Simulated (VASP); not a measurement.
# Band-edge properties of GaN, part 5 of 8

Aim: the gap of GaN, the masses at its band edges and their response to strain. The start is a computed cell from the Materials Project.

VASP 6.6.1, plane waves and PAW; the level of theory is named at each step.

So far, least gap on mesh and path (eV): step 3 (bands on a dense mesh, LDA) 0.212; step 5 (bands with spin-orbit coupling, LDA, spin-orbit coupling) 0.211.

## 7. Dielectric tensor, Born charges and zone-centre modes (continued)

Level of this step: LDA; plane waves and PAW (Ga_d, N) (VASP).

Transverse limit, no LO-TO splitting. The modes at Γ (shares of kinetic energy by element, %):

| mode | frequency (cm⁻¹) | symmetry | IR | Ga % | N % |
| --- | --- | --- | --- | --- | --- |
| 1 | -0.5 | acoustic | 1.1e-5 | 83 | 17 |
| 2 | -0.5 | acoustic | 1.1e-5 | 83 | 17 |
| 3 | -0.5 | acoustic | 1.1e-5 | 83 | 17 |
| 4 | 171.6 | T1u | 1.1 | 17 | 83 |
| 5 | 171.6 | T1u | 1.1 | 17 | 83 |
| 6 | 171.6 | T1u | 1.1 | 17 | 83 |

Displacements in mode 5 (171.6 cm⁻¹), the largest set to 1:
```
Ga1  0.00  0.00 -0.20
N2   0.00  0.00  1.00
```

## 8. Bands on the mesh of the strain series

The unstrained gap is taken on the mesh of the strained cells, so that mesh errors cancel.

INCAR reads:

```
SYSTEM = GaN
PREC = Accurate
ENCUT = 520
EDIFF = 1E-06
NELM = 100
ISMEAR = 0
SIGMA = 0.02
LREAL = .FALSE.
ALGO = Normal
GGA = CA
NBANDS = 21
LORBIT = 11
LWAVE = .FALSE.
LCHARG = .FALSE.
KPAR = 4
ISIF = 2
```

POSCAR reads:

```
GaN
1.0
    0.0000000000      2.1352350000      2.1352350000
    2.1352350000      0.0000000000      2.1352350000
    2.1352350000      2.1352350000      0.0000000000
Ga N
1 1
Direct
    0.0000000000      0.0000000000      0.0000000000
    0.5000000000      0.5000000000      0.5000000000
```

KPOINTS reads:

```
Automatic mesh
0
Gamma
12 12 12
0 0 0
```

KPOINTS_OPT reads:

```
Line mode
16
Line-mode
Reciprocal
  0.00000000   0.00000000   0.00000000 GAMMA
  0.50000000   0.00000000   0.50000000 X

  0.50000000   0.00000000   0.50000000 X
  0.50000000   0.25000000   0.75000000 W

  0.50000000   0.25000000   0.75000000 W
  0.37500000   0.37500000   0.75000000 K

  0.37500000   0.37500000   0.75000000 K
  0.00000000   0.00000000   0.00000000 GAMMA

  0.00000000   0.00000000   0.00000000 GAMMA
  0.50000000   0.50000000   0.50000000 L

  0.50000000   0.50000000   0.50000000 L
  0.62500000   0.25000000   0.62500000 U

  0.62500000   0.25000000   0.62500000 U
  0.50000000   0.25000000   0.75000000 W

  0.50000000   0.25000000   0.75000000 W
  0.50000000   0.50000000   0.50000000 L

  0.50000000   0.50000000   0.50000000 L
  0.37500000   0.37500000   0.75000000 K

  0.62500000   0.25000000   0.62500000 U
  0.50000000   0.00000000   0.50000000 X
```

Potentials, in the order of the species: Ga_d and N (LDA family, release 64).

The run is started by

```console
$ mpirun -np 4 vasp_std
```

Log:

```text
[... set-up lines as in an earlier step ...]
 entering main loop
       N       E                     dE             d eps       ncg     rms          rms(c)
DAV:   1     0.984019134654E+02    0.98402E+02   -0.84117E+03  3761   0.160E+03
DAV:   2    -0.678748496415E+01   -0.10519E+03   -0.95784E+02  3127   0.329E+02
DAV:   3    -0.147298123562E+02   -0.79423E+01   -0.78537E+01  3499   0.644E+01
DAV:   4    -0.148099826006E+02   -0.80170E-01   -0.80146E-01  3478   0.670E+00
DAV:   5    -0.148104649368E+02   -0.48234E-03   -0.48232E-03  3474   0.521E-01    0.704E+00
DAV:   6    -0.130962673296E+02    0.17142E+01   -0.30305E+00  4449   0.300E+01    0.239E+00
DAV:   7    -0.130655077560E+02    0.30760E-01   -0.17562E-01  3293   0.385E+00    0.149E+00
DAV:   8    -0.130412190492E+02    0.24289E-01   -0.49106E-02  3708   0.168E+00    0.634E-01
DAV:   9    -0.130386919060E+02    0.25271E-02   -0.54256E-03  3362   0.970E-01    0.150E-01
DAV:  10    -0.130386574718E+02    0.34434E-04   -0.47753E-04  3539   0.145E-01    0.110E-01
DAV:  11    -0.130386455220E+02    0.11950E-04   -0.17428E-05  3572   0.312E-02    0.200E-02
DAV:  12    -0.130386454559E+02    0.66044E-07   -0.19508E-07  2700   0.464E-03
   1 F= -.13038645E+02 E0= -.13038645E+02  d E =-.272543E-13
 Start KPOINTS_OPT (optional k-point list driver)
k-point batch [1-72\160]
       N       E                     dE             ncg
DAV:   1     0.395060147761E+04   -0.39138E+05     3708
DAV:   2    -0.354491737868E+04   -0.74955E+04     3138
DAV:   3    -0.410968081752E+04   -0.56476E+03     3510
DAV:   4    -0.411534041102E+04   -0.56596E+01     3497
DAV:   5    -0.411537361895E+04   -0.33208E-01     3484
DAV:   6    -0.411537423054E+04   -0.61158E-03     3632
DAV:   7    -0.411537424435E+04   -0.13816E-04     3502
DAV:   8    -0.411537424474E+04   -0.38526E-06     2694
[...]
k-point batch [145-160\160]
       N       E                     dE             ncg
DAV:   1     0.474582125911E+05   -0.13011E+05      845
DAV:   2     0.458290625646E+05   -0.16292E+04      703
DAV:   3     0.457122370078E+05   -0.11683E+03      815
DAV:   4     0.457111141131E+05   -0.11229E+01      808
DAV:   5     0.457111066864E+05   -0.74268E-02      861
DAV:   6     0.457111065528E+05   -0.13355E-03      854
DAV:   7     0.457111065493E+05   -0.35100E-05      812
DAV:   8     0.457111065492E+05   -0.91095E-07      628
```

Elapsed: 7.6 s, on 4 MPI ranks of Intel Xeon Platinum 8488C (Sapphire Rapids), shared host; peak memory 0.61 GiB; 28 s of CPU time.

OUTCAR, selected parts (step 8):

```text
   k-points           NKPTS =     72   k-points in BZ     NKDIM =     72   number of bands    NBANDS=     21

   NELECT =      18.0000    total number of electrons

 E-fermi :   7.4245

 k-point     1 :       0.0000    0.0000    0.0000
  band No.  band energies     occupation
    ...
      5      -6.7242      2.00000
      6      -6.7242      2.00000
      7       6.7973      2.00000
      8       6.7973      2.00000
      9       6.7973      2.00000
     10       9.2446      0.00000
     11      21.7661      0.00000
     12      21.7661      0.00000
     13      21.7661      0.00000
     14      22.3818      0.00000
    ...

  Total       -1.5177619     -1.5177619     -1.5177619      0.0000000      0.0000000     -0.0000000
  in kB     -124.8956133   -124.8956133   -124.8956133      0.0000000      0.0000000     -0.0000000
  external PRESSURE =    -124.8956133 kB  Pullay stress =       0.0000000 kB

 POSITION                                       TOTAL-FORCE (eV/Angst)
 -----------------------------------------------------------------------------------
      0.00000      0.00000      0.00000        -0.000000      0.000000     -0.000000
      2.13524      2.13524      2.13524         0.000000     -0.000000      0.000000
 -----------------------------------------------------------------------------------
    total drift:                                0.000000     -0.000000     -0.000000

  FREE ENERGIE OF THE ION-ELECTRON SYSTEM (eV)
  ---------------------------------------------------
  free  energy   TOTEN  =       -13.0386454559 eV

  energy  without entropy=      -13.0386454559  energy(sigma->0) =      -13.03864546

[... 8 parts as in an earlier step ...]

[... 8 further parts left out ...]
```

Numbers from this step:

```
SCF cycles                        : 12
bands                             : 21
irreducible k-points              : 72
Fermi energy                      : 7.425 eV
pressure                          : -12.49 GPa
least gap on mesh and path        : 0.2112 eV
least direct gap on mesh and path : 2.447 eV
valence top at k                  : 0.175, 0.175, 0.35
conduction bottom at k            : 0.5, 0, 0.5
```

The electronic bands at the labelled points (eV, zero at the valence-band top; v1 is the highest filled band, c1 the lowest empty one):

| point | v3 | v2 | v1 | c1 | c2 |
| --- | --- | --- | --- | --- | --- |
| Γ | -0.51 | -0.51 | -0.51 | 1.94 | 14.46 |
| 0.47 of the way | -3.51 | -1.64 | -1.64 | 4.51 | 8.64 |
| X | -6.95 | -2.97 | -2.97 | 0.21 | 7.72 |
| 0.47 of the way | -6.53 | -3.95 | -3.64 | 2.12 | 8.46 |
| W | -5.23 | -5.23 | -4.66 | 4.72 | 9.44 |
| 0.47 of the way | -5.78 | -5.48 | -3.33 | 3.95 | 8.96 |
| K | -6.01 | -5.71 | -2.08 | 2.83 | 8.69 |
| 0.47 of the way | -5.23 | -2.65 | -0.04 | 6.15 | 7.61 |
| Γ | -0.51 | -0.51 | -0.51 | 1.94 | 14.46 |
| 0.47 of the way | -4.40 | -0.39 | -0.39 | 4.47 | 9.44 |
| L | -8.19 | -0.18 | -0.18 | 4.52 | 8.71 |
| 0.47 of the way | -7.69 | -2.46 | -0.88 | 5.15 | 6.92 |
| U | -6.01 | -5.71 | -2.08 | 2.83 | 8.69 |
| 0.47 of the way | -5.83 | -5.54 | -3.10 | 3.75 | 8.90 |
| W | -5.23 | -5.23 | -4.66 | 4.72 | 9.44 |
| 0.47 of the way | -7.30 | -3.27 | -1.79 | 5.30 | 7.01 |
| L | -8.19 | -0.18 | -0.18 | 4.52 | 8.71 |
| 0.47 of the way | -7.69 | -2.46 | -0.88 | 5.15 | 6.92 |
| K | -6.01 | -5.71 | -2.08 | 2.83 | 8.69 |
| jump to U | -6.01 | -5.71 | -2.08 | 2.83 | 8.69 |
| 0.47 of the way | -6.68 | -4.25 | -2.70 | 1.38 | 8.20 |
| X | -6.95 | -2.97 | -2.97 | 0.21 | 7.72 |

Of the projections kept (Ga, N), the largest for each band there; the rest of the weight can lie on other orbitals:

| point | v3 | v2 | v1 | c1 | c2 |
| --- | --- | --- | --- | --- | --- |
| Γ | N 0.88 | N 0.88 | N 0.88 | N 0.52 | Ga 1.00 |
| X | N 0.52 | N 0.70 | N 0.70 | Ga 0.90 | Ga 1.00 |
| W | N 0.56 | N 0.56 | Ga 0.65 | Ga 0.54 | Ga 0.88 |
| K | N 0.53 | Ga 0.61 | N 0.71 | Ga 0.79 | N 0.55 |
| Γ | N 0.88 | N 0.88 | N 0.88 | N 0.52 | Ga 1.00 |
| L | Ga 0.69 | N 0.83 | N 0.83 | Ga 0.62 | Ga 1.00 |

The electronic bands as a text plot (rows in eV, shown from -8.0 to 6.2 only):

```
    5.9 |                   ++                        +
    5.3 |                  +  +            ++        + +  +
    4.7 |   +        ++        +      +++++      ++++   ++ +
    4.1 |  + +         +  +          +       +
    3.5 | +         +    +      +   +         + +           +
    3.0 |     +         +                      +             +
    2.4 |+                       + +                          +
    1.8 |      +   +              +
    1.2 |                                                      +
    0.6 |       + +                                             +
    0.0 |        +           ***       ****             *
   -0.6 |**                **   *******    **         ** **
   -1.2 |  **             *    *   *       * *       *     *
   -1.8 | *  *           *    * *             *       *   * **
   -2.4 |  *  **        *    *      *       *  *    *         *
   -3.0 |   *   ***                             *    *     *   **
   -3.6 |          *   *    *  *     *             *
   -4.2 |    **     *      *  *              *   *  *       *  *
   -4.7 |            **                           **
   -5.3 |      *     *** **  *        *       * ***          **
   -5.9 |           *  ***  *                  **  *         *
   -6.5 |       *  *      **           *      *     *         **
   -7.1 |        **                          *              *   *
   -7.7 |                               *   *        **   **
         Γ       X    W  K        Γ      L     U  W     L   K|U X
```

On this path the gap is indirect, 0.21 eV, with the valence top between K and Γ and the conduction bottom at X. The least direct gap is 2.45 eV.

## 9. Strained cell, atoms relaxed, strain hydrostatic -0.5 %

Strain can move atoms inside the cell where symmetry leaves them free, so a relaxation comes before the gap is read.

Changes to INCAR since step 8:

```diff
@@ -10,3 +10,3 @@
 GGA = CA
-NBANDS = 21
+NBANDS = 15
 LORBIT = 11
@@ -15,2 +15,5 @@
 KPAR = 4
+IBRION = 2
+NSW = 30
 ISIF = 2
+EDIFFG = -0.003
```

POSCAR reads:

```
GaN
1.0
    0.0000000000      2.1245588250      2.1245588250
    2.1245588250      0.0000000000      2.1245588250
    2.1245588250      2.1245588250      0.0000000000
Ga N
1 1
Direct
    0.0000000000      0.0000000000      0.0000000000
    0.5000000000      0.5000000000      0.5000000000
```

KPOINTS is that of step 8.

The run is started by

```console
$ mpirun -np 4 vasp_std
```

Log:

```text
[... set-up lines as in an earlier step ...]
 entering main loop
       N       E                     dE             d eps       ncg     rms          rms(c)
DAV:   1     0.790067328465E+02    0.79007E+02   -0.93713E+03  2439   0.225E+03
DAV:   2    -0.983825998027E+01   -0.88845E+02   -0.83040E+02  2538   0.337E+02
DAV:   3    -0.148032551857E+02   -0.49650E+01   -0.49425E+01  2391   0.687E+01
DAV:   4    -0.148497731387E+02   -0.46518E-01   -0.46510E-01  2722   0.679E+00
DAV:   5    -0.148502910559E+02   -0.51792E-03   -0.51791E-03  2536   0.681E-01    0.708E+00
DAV:   6    -0.131169770500E+02    0.17333E+01   -0.46903E+00  3056   0.425E+01    0.241E+00
DAV:   7    -0.130847150857E+02    0.32262E-01   -0.18439E-01  2461   0.524E+00    0.148E+00
DAV:   8    -0.130602062979E+02    0.24509E-01   -0.46332E-02  2550   0.222E+00    0.503E-01
DAV:   9    -0.130587133730E+02    0.14929E-02   -0.60608E-03  2739   0.156E+00    0.126E-01
DAV:  10    -0.130586332609E+02    0.80112E-04   -0.55239E-04  2491   0.261E-01    0.384E-02
DAV:  11    -0.130586281109E+02    0.51500E-05   -0.27592E-05  2761   0.575E-02    0.350E-03
DAV:  12    -0.130586282418E+02   -0.13088E-06   -0.13013E-06  2049   0.192E-02
   1 F= -.13058628E+02 E0= -.13058628E+02  d E =-.130586E+02
 curvature:   0.00 expect dE= 0.000E+00 dE for cont linesearch  0.000E+00
 trial: gam= 0.00000 g(F)=  0.540E-60 g(S)=  0.000E+00 ort = 0.000E+00 (trialstep = 0.100E+01)
 search vector abs. value=  0.100E-09
 reached required accuracy - stopping structural energy minimisation
```

It took 3.2 s on 4 MPI ranks; peak memory 0.52 GiB.

Parts of OUTCAR (step 9):

```text
   ENCUT  =  520.0 eV  38.22 Ry    6.18 a.u.   5.59  5.59  5.59*2*pi/ulx,y,z

   NELECT =      18.0000    total number of electrons

 E-fermi :   7.6732

 k-point     1 :       0.0000    0.0000    0.0000
  band No.  band energies     occupation
    ...
      5      -6.5290      2.00000
      6      -6.5290      2.00000
      7       6.9687      2.00000
      8       6.9687      2.00000
      9       6.9687      2.00000
     10       9.6010      0.00000
     11      22.0391      0.00000
     12      22.0391      0.00000
     13      22.0391      0.00000
     14      22.7779      0.00000
    ...

  Total       -1.1555245     -1.1555245     -1.1555245     -0.0000000      0.0000000      0.0000000
  in kB      -96.5280345    -96.5280345    -96.5280345     -0.0000000      0.0000000      0.0000000
  external PRESSURE =     -96.5280345 kB  Pullay stress =       0.0000000 kB

 POSITION                                       TOTAL-FORCE (eV/Angst)
 -----------------------------------------------------------------------------------
      0.00000      0.00000      0.00000         0.000000      0.000000      0.000000
      2.12456      2.12456      2.12456        -0.000000     -0.000000     -0.000000
 -----------------------------------------------------------------------------------
    total drift:                                0.000000     -0.000000     -0.000000

  FREE ENERGIE OF THE ION-ELECTRON SYSTEM (eV)
  ---------------------------------------------------
  free  energy   TOTEN  =       -13.0586282418 eV

  energy  without entropy=      -13.0586282418  energy(sigma->0) =      -13.05862824

[... 5 parts as in an earlier step ...]

[... 12 further parts left out ...]
```

CONTCAR:

```
GaN
   1.00000000000000
     0.0000000000000000    2.1245588249999998    2.1245588249999998
     2.1245588249999998    0.0000000000000000    2.1245588249999998
     2.1245588249999998    2.1245588249999998    0.0000000000000000
  Ga              N
     1     1
Direct
     0.0000000000000000    0.0000000000000000    0.0000000000000000
     0.5000000000000000    0.5000000000000000    0.5000000000000000
```

The forces vanish from the start, and no atom moves.

Numbers from this step:

```yaml
bands: 15
free_energy_toten: -13.06 eV
fermi_energy: 7.673 eV
pressure: -9.653 GPa
valence_top_at_k: -0.1667, 0.1667, 0
conduction_bottom_at_k: 0.5, 0.5, 0
gap_on_the_k_mesh: 0.3082 eV
least_direct_gap_on_the_k_mesh: 2.632 eV
```

(Continued in part 6 of 8.)

[Lines on the potential files, build, host, timing and source positions are cut from VASP's logs without a mark.]

[Logs are printed without paths, hosts, clocks, repeated set-up lines and the standing remarks that a program may print on its own settings, such as how far it seeks lower states.]

[Hosts, paths, dates, database ids (printed as entryN), source tags and the programs' standing remarks are cut or masked in the printed files.]

[In band tables of VASP the shares of atoms and orbitals are scaled to a sum of 1 inside the atoms' spheres.]
